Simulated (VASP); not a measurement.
# Al2Zn (P-3m1) in VASP: further runs

Runs on Al2Zn. Level: PBEsol. Tasks: single point.

Everything below comes from runs of VASP 6.6.1. Logs are shortened: lines on timing, memory, paths and dates and some standing lists are left out, and cuts for length are marked.

## (1) The cell of the first run

It takes space group P-3m1 (No. 164, trigonal). Conventional cell: a = 2.931 Å, b = 2.931 Å, c = 6.286 Å, α = 90.00°, β = 90.00°, γ = 120.00°. Al (site symmetry 3m) is surrounded by 3 Zn at 2.50 Å. Zn (site symmetry -3m) is surrounded by 6 Al at 2.50 Å.

The cell comes from a database or a generator and needn't be the stable form of this composition.

## (2) Single point, PBEsol

INCAR reads:

```
SYSTEM = Al2Zn
PREC     = Accurate       ! precision mode
ENCUT    = 520            ! plane-wave cutoff, eV
EDIFF    = 1E-6           ! SCF threshold, eV
ISMEAR   = 0              ! smearing method
SIGMA    = 0.15           ! smearing width, eV
LREAL    = .FALSE.        ! projectors in reciprocal space
LASPH    = .TRUE.         ! aspherical terms in the spheres
NELM     = 100            ! most SCF steps
ALGO     = Fast           ! electronic algorithm
ISIF     = 2              ! what is computed and relaxed
LWAVE    = .FALSE.        ! write WAVECAR
LCHARG   = .FALSE.        ! write CHGCAR
GGA      = PS             ! functional
NBANDS   = 16             ! bands
```

KPOINTS reads:

```
regular mesh
0
G
  18 18 6
  0 0 0
```

POSCAR reads:

```
Al2Zn
1.0
    2.9313174243      0.0000000000      0.0000000000
   -1.4656587122      2.5385953560      0.0000000000
    0.0000000000      0.0000000000      6.2856239529
Al Zn
2 1
Direct
    0.3333333333      0.6666666667      0.2929301589
    0.6666666667      0.3333333333      0.7070698411
    0.0000000000      0.0000000000      0.0000000000
```

Potentials or basis: VASP PAW PBE potentials, release 64 (Al, Zn).

Run with:

```console
> cat potpaw_PBE.64/Al/POTCAR potpaw_PBE.64/Zn/POTCAR > POTCAR
> mpirun -np 1 vasp_std > vasp.out
```

OUTCAR:

```text
SYSTEM = Al2Zn
   PREC = Accurate
   ENCUT = 520
   EDIFF = 1E-6
   ISMEAR = 0
   LREAL = .FALSE.
   LASPH = .TRUE.
   NELM = 100
   ISIF = 2
   GGA = PS

 ion  position               nearest neighbor table
   1  0.333  0.667  0.293-   3 2.50   3 2.50   3 2.50   2 3.10   2 3.10   2 3.10
   2  0.667  0.333  0.707-   3 2.50   3 2.50   3 2.50   1 3.10   1 3.10   1 3.10
   3  0.000  0.000  0.000-   1 2.50   2 2.50   2 2.50   1 2.50   2 2.50   1 2.50

  LATTYP: Found a hexagonal cell.
 ALAT       =     2.9313174243
 C/A-ratio  =     2.1443000000

  Lattice vectors:

 A1 = (   2.9313174243,   0.0000000000,   0.0000000000)
 A2 = (  -1.4656587122,   2.5385953560,   0.0000000000)
 A3 = (   0.0000000000,   0.0000000000,   6.2856239529)

Analysis of symmetry for initial positions (statically):
=====================================================================
 Subroutine PRICEL returns:
 Original cell was already a primitive cell.

 Routine SETGRP: Setting up the symmetry group for a
 hexagonal supercell.

 Subroutine GETGRP returns: Found 12 space group operations
 (whereof 12 operations were pure point group operations)
 out of a pool of 24 trial point group operations.

The static configuration has the point symmetry D_3d.

Analysis of symmetry for dynamics (positions and initial velocities):
=====================================================================
 Subroutine PRICEL returns:
 Original cell was already a primitive cell.

 Routine SETGRP: Setting up the symmetry group for a
 hexagonal supercell.

 Subroutine GETGRP returns: Found 12 space group operations
 (whereof 12 operations were pure point group operations)
 out of a pool of 24 trial point group operations.

The dynamic configuration has the point symmetry D_3d.

 Subroutine INISYM returns: Found 12 space group operations
 (whereof 12 operations are pure point group operations),
 and found     1 'primitive' translations

----------------------------------------------------------------------------------------

                                     Primitive cell

  volume of cell :      46.7740

  direct lattice vectors                    reciprocal lattice vectors
     2.931317424  0.000000000  0.000000000     0.341143539  0.196959314  0.000000000
    -1.465658712  2.538595356  0.000000000     0.000000000  0.393918628  0.000000000
     0.000000000  0.000000000  6.285623953     0.000000000  0.000000000  0.159093195

  length of vectors
     2.931317424  2.931317424  6.285623953     0.393918628  0.393918628  0.159093195

  position of ions in fractional coordinates (direct lattice)
     0.333333333  0.666666667  0.292930159
     0.666666667  0.333333333  0.707069841
     0.000000000  0.000000000  0.000000000

  ion indices of the primitive-cell ions
   primitive index   ion index
                 1           1
                 2           2
                 3           3

----------------------------------------------------------------------------------------

 KPOINTS: regular mesh

Automatic generation of k-mesh.
 Grid dimensions read from file:
 generate k-points for:   18   18    6

 Generating k-lattice:

  Cartesian coordinates                     Fractional coordinates (reciprocal lattice)
     0.018952419  0.010942184  0.000000000     0.055555556  0.000000000  0.000000000
     0.000000000  0.021884368  0.000000000     0.000000000  0.055555556  0.000000000
     0.000000000  0.000000000  0.026515533     0.000000000  0.000000000  0.166666667

  Length of vectors
     0.021884368  0.021884368  0.026515533

  Shift w.r.t. Gamma in fractional coordinates (k-lattice)
     0.000000000  0.000000000  0.000000000

 Subroutine IBZKPT returns following result:
 ===========================================

 Found    202 irreducible k-points:

 Following reciprocal coordinates:
            Coordinates               Weight
  0.000000  0.000000  0.000000      1.000000
  0.055556  0.000000  0.000000      6.000000
  0.111111  0.000000  0.000000      6.000000
  0.166667 -0.000000  0.000000      6.000000
  0.222222  0.000000  0.000000      6.000000
  0.277778 -0.000000  0.000000      6.000000
[... 16 lines left out ...]
  0.333333  0.111111  0.000000     12.000000
  0.388889  0.111111  0.000000     12.000000
 [... further k-points ...]
   k-points           NKPTS =    202   k-points in BZ     NKDIM =    202   number of bands    NBANDS=     16
   number of dos      NEDOS =    301   number of ions     NIONS =      3
   total plane-waves  NPLWV =  27648
   dimension x,y,z NGX =    24 NGY =   24 NGZ =   48
   dimension x,y,z NGXF=    48 NGYF=   48 NGZF=   96
   ions per type =               2   1
   NGX,Y,Z   is equivalent  to a cutoff of  13.61, 13.61, 12.70 a.u.
   NGXF,Y,Z  is equivalent  to a cutoff of  27.22, 27.22, 25.39 a.u.
 SYSTEM =  Al2Zn
   PREC   = accura    normal or accurate (medium, high low for compatibility)
   ISTART =      0    job   : 0-new  1-cont  2-samecut
   ICHARG =      2    charge: 1-file 2-atom 10-const
   ISPIN  =      1    spin polarized calculation?
   LNONCOLLINEAR =      F non collinear calculations
   LSORBIT =      F    spin-orbit coupling
   LASPH  =      T    aspherical Exc in radial PAW
   ENCUT  =  520.0 eV  38.22 Ry    6.18 a.u.   5.45  5.45 11.69*2*pi/ulx,y,z
   NELM   =    100;   NELMIN=  2; NELMDL= -5     # of ELM steps
   EDIFF  = 0.1E-05   stopping-criterion for ELM
   LREAL  =      F    real-space projection
   EDIFFG = 0.1E-04   stopping-criterion for IOM
   NSW    =      0    number of steps for IOM
   IBRION =     -1    ionic relax: 0-MD 1-quasi-New 2-CG
   NFREE  =      0    steps in history (QN), initial steepest desc. (CG)
   ISIF   =      2    stress and relaxation
   ISYM   =      2    0-nonsym 1-usesym 2-fastsym
   POTIM  = 0.5000    time-step for ionic-motion
   TEBEG  =    0.0;   TEEND  =   0.0 temperature during run
   PSTRESS=    0.0 pullay stress
   NELECT =      18.0000    total number of electrons
   NUPDOWN=      -1.0000    fix difference up-down
   EMIN   =  10.00;   EMAX   =-10.00  energy-range for DOS
   EFERMI =   0.00;   METHOD = LEGACY
   ISMEAR =     0;   SIGMA  =   0.15  broadening in eV -4-tet -1-fermi 0-gaus
   EFERMI_NEDOS =   21; number of points for ismear=-14 and -15
   IALGO  =     68    algorithm
   IMIX   =      4    mixing-type and parameters
     AMIX     =   0.40;   BMIX     =  1.00
     AMIX_MAG =   1.60;   BMIX_MAG =  1.00
  volume/ion in A,a.u.               =      15.59       105.22
  Fermi-wavevector in a.u.,A,eV,Ry     =   1.190778  2.250244 19.292408  1.417952
  Thomas-Fermi vector in A             =   2.326855
   LORBIT       =      0    0 simple, 1 ext, 2 COOP (PROOUT), +10 PAW based schemes
   GGA     = PS    functional components
   LHFCALC =     F    Hartree Fock is set to
   AEXX    =    0.0000 exact exchange contribution
   IVDW    =     0    specifies the selected vdW correction
   LEPSILON=     F    determine dielectric tensor
   LRPA    =     F    only Hartree local field effects (RPA)
 non-spin polarized calculation
 RMM-DIIS sequential band-by-band and
 Gauss-broadening in eV      SIGMA  =   0.15
  energy-cutoff  :      520.00
  volume of cell :       46.77
 maximum number of plane-waves:      1296
 NGX is ok and might be reduce to    24
   NGX = 11   NGY = 11   NGZ = 23

 number of electron      18.0000004 magnetization

 Free energy of the ion-electron system (eV)
  ---------------------------------------------------
  ext. energy  EPLUGINS =         0.00000000
  ---------------------------------------------------
  free energy    TOTEN  =        -9.20411359 eV

  energy without entropy =       -9.19352725  energy(sigma->0) =       -9.19882042

 E-fermi :   6.7698     XC(G=0): -10.8030

 val. band max:        6.7486022514   @ k =   0.0000   0.1667   0.3333
 cond. band min:       6.7729687910   @ k =  -0.2778  -0.3889   0.1667
 fundamental gap:      0.0243665396
 Fermi energy:         6.7697525334

 k-point     1 :       0.0000    0.0000    0.0000
  band No.  band energies     occupation
      1      -4.6600      2.00000
      2      -1.8787      2.00000
      3      -1.4141      2.00000
      4      -1.4141      2.00000
      5      -1.2209      2.00000
      6      -1.2209      2.00000
[... 8 lines left out ...]
     15      19.2425      0.00000
     16      19.2517      0.00000

 k-point     2 :       0.0556    0.0000    0.0000
  band No.  band energies     occupation
      1      -4.5881      2.00000
      2      -1.8562      2.00000
      3      -1.4556      2.00000
      4      -1.4014      2.00000
      5      -1.3612      2.00000
      6      -1.2230      2.00000
[... 8 lines left out ...]
     15      17.9693      0.00000
     16      18.5026      0.00000

 k-point     3 :       0.1111    0.0000    0.0000
  band No.  band energies     occupation
      1      -4.3734      2.00000
      2      -1.7956      2.00000
      3      -1.5692      2.00000
      4      -1.4059      2.00000
      5      -1.3662      2.00000
      6      -1.2275      2.00000
[... 8 lines left out ...]
     15      17.5226      0.00000
     16      17.7151      0.00000

 k-point     4 :       0.1667   -0.0000    0.0000
  band No.  band energies     occupation
      1      -4.0199      2.00000
      2      -1.7269      2.00000
      3      -1.6630      2.00000
      4      -1.4294      2.00000
      5      -1.3209      2.00000
      6      -1.2248      2.00000
[... 8 lines left out ...]
     15      16.3114      0.00000
     16      16.8162      0.00000
[... 324 lines left out ...]
 k-point    22 :       0.2778    0.1111    0.0000
  band No.  band energies     occupation
      1      -2.2006      2.00000
      2      -1.8557      2.00000
      3      -1.6138      2.00000
      4      -1.3722      2.00000
      5      -1.2770      2.00000
      6      -0.8057      2.00000
[... 8 lines left out ...]
     15      13.8565      0.00000
     16      14.3893      0.00000

 k-point    23 :       0.3333    0.1111    0.0000
  band No.  band energies     occupation
      1      -1.9738      2.00000
      2      -1.7884      2.00000
      3      -1.5736      2.00000
      4      -1.3831      2.00000
      5      -1.1358      2.00000
      6      -0.3197      2.00000
[... 8 lines left out ...]
     15      13.6620      0.00000
     16      14.9562      0.00000

 k-point    24 :       0.3889    0.1111    0.0000
  band No.  band energies     occupation
      1      -1.9696      2.00000
      2      -1.7561      2.00000
      3      -1.4990      2.00000
      4      -1.3953      2.00000
      5      -1.0460      2.00000
      6       0.5567      2.00000
[... 8 lines left out ...]
     15      14.3418      0.00000
     16      15.7070      0.00000

 [... further k-points ...]

------------------------ aborting loop because EDIFF is reached ----------------------------------------

  FORCE on cell =-STRESS in cart. coord.  units (eV):
  Direction    XX          YY          ZZ          XY          YZ          ZX
  --------------------------------------------------------------------------------------
  -------------------------------------------------------------------------------------
  Total        1.2478642      1.2478642      2.7480397     -0.0000000      0.0000000      0.0000000
  in kB       42.7438051     42.7438051     94.1301741     -0.0000000      0.0000000      0.0000000
  external PRESSURE =      59.8725948 kB  Pullay stress =       0.0000000 kB

 VOLUME and BASIS-vectors are now :
 -----------------------------------------------------------------------------
  energy-cutoff  :      520.00
  volume of cell :       46.77
      direct lattice vectors                 reciprocal lattice vectors
     2.931317424  0.000000000  0.000000000     0.341143539  0.196959314  0.000000000
    -1.465658712  2.538595356  0.000000000     0.000000000  0.393918628  0.000000000
     0.000000000  0.000000000  6.285623953     0.000000000  0.000000000  0.159093195

 POSITION                                       TOTAL-FORCE (eV/Angst)
 -----------------------------------------------------------------------------------
     -0.00000      1.69240      1.84125         0.000000     -0.000000      1.949301
      1.46566      0.84620      4.44438        -0.000000      0.000000     -1.949301
      0.00000      0.00000      0.00000        -0.000000      0.000000      0.000000
 -----------------------------------------------------------------------------------
    total drift:                               -0.000000      0.000000     -0.000000

  FREE ENERGIE OF THE ION-ELECTRON SYSTEM (eV)
  ---------------------------------------------------
  free  energy   TOTEN  =        -9.2041135935 eV

  energy  without entropy=       -9.1935272490  energy(sigma->0) =       -9.19882042
```

Wall time 52 s (1 thread of Intel Xeon 6975P-C (Granite Rapids), shared host); peak memory 0.27 GiB.

Results:

```yaml
Free_energy: -9.2041 eV
Pressure: 6.0 GPa
Largest_force: 1.949 eV/Å
Band_gap_on_the_k_mesh: none (metal or under the smearing width)
```

Forces in eV/Å, atoms in the order of the input:
```
Al   0.000  0.000  1.949
Al   0.000  0.000 -1.949
Zn   0.000  0.000  0.000
```

Levels at points of the mesh, in eV from the Fermi level:
```
           k point  band 5  band 6  band 7  band 8  band 9  band 10  band 11  band 12  band 13  band 14
(0.00, 0.00, 0.00)   -7.99   -7.99   -7.98   -6.52    2.82     4.65     9.59     9.59    10.53    10.53
(0.50, 0.00, 0.00)   -7.68   -5.55   -5.03   -2.89   -1.53    -1.09    -0.50     4.63     6.66     8.09
(0.00, 0.00, 0.50)   -8.18   -7.99   -7.99   -3.20   -1.93     9.93    10.04    10.04    10.90    10.90
(0.50, 0.00, 0.50)   -7.68   -5.03   -4.49   -4.34   -3.58     2.20     2.99     3.10     3.90     5.09
```

Caveat: the PAW data sets were made with another functional, which shifts forces and pressure a little.

## (3) Single point, PBEsol

INCAR reads:

```
SYSTEM = Al2Zn
ALGO     = Fast           ! electronic algorithm
EDIFF    = 1E-7           ! SCF threshold, eV
ENCUT    = 520            ! plane-wave cutoff, eV
GGA      = PS             ! functional
ISIF     = 2              ! what is computed and relaxed
ISMEAR   = 0              ! smearing method
LASPH    = .True.         ! aspherical terms in the spheres
LCHARG   = .False.        ! write CHGCAR
LREAL    = .False.        ! projectors in reciprocal space
LWAVE    = .False.        ! write WAVECAR
NBANDS   = 16             ! bands
NELM     = 60             ! most SCF steps
PREC     = Accurate       ! precision mode
SIGMA    = 0.15           ! smearing width, eV
```

KPOINTS reads:

```
k-points
0
Gamma
  18 18 6
  0 0 0
```

POSCAR reads:

```
Al2Zn
1.0
    2.6805682273      0.0000000000      0.0000000000
   -1.3402841137      2.3214401814      0.0000000000
    0.0000000000      0.0000000000      7.5165813661
Al Zn
2 1
Direct
    0.3333333333      0.6666666667      0.3652385637
    0.6666666667      0.3333333333      0.6347614363
    0.0000000000      0.0000000000      0.0000000000
```

Potentials or basis: VASP PAW PBE potentials, release 64 (Al, Zn).

Run with:

```console
> cat potpaw_PBE.64/Al/POTCAR potpaw_PBE.64/Zn/POTCAR > POTCAR
> mpirun -np 1 vasp_std > vasp.out
```

It took 69 s on 1 thread of Intel Xeon 6975P-C (Granite Rapids), shared host; peak memory 0.26 GiB.

It converged, with:

```
Free energy            : -9.1121 eV
Pressure               : 7.5 GPa
Largest force          : 2.243 eV/Å
Band gap on the k mesh : none (metal or under the smearing width)
```

Forces in eV/Å, atoms in the order of the input:
```
Al   0.000  0.000 -2.243
Al   0.000  0.000  2.243
Zn   0.000  0.000  0.000
```

Stress tensor (GPa, compression positive):
```
8.12 0.00 0.00
0.00 8.12 0.00
0.00 0.00 6.40
```

Levels at points of the mesh, in eV from the Fermi level:
| k point | band 7 | band 8 | band 9 | band 10 | band 11 | band 12 |
| --- | --- | --- | --- | --- | --- | --- |
| (0.00, 0.00, 0.00) | -7.03 | -7.03 | -0.58 | -0.18 | 11.21 | 11.93 |
| (0.50, 0.00, 0.00) | -5.11 | -1.82 | -1.38 | -0.79 | -0.21 | 5.00 |
| (0.00, 0.00, 0.50) | -7.03 | -4.98 | -4.59 | 4.60 | 5.78 | 12.62 |
| (0.50, 0.00, 0.50) | -4.97 | -2.53 | -2.06 | 1.23 | 1.93 | 1.95 |

Caveat: the PAW data sets were made with another functional, which shifts forces and pressure a little.
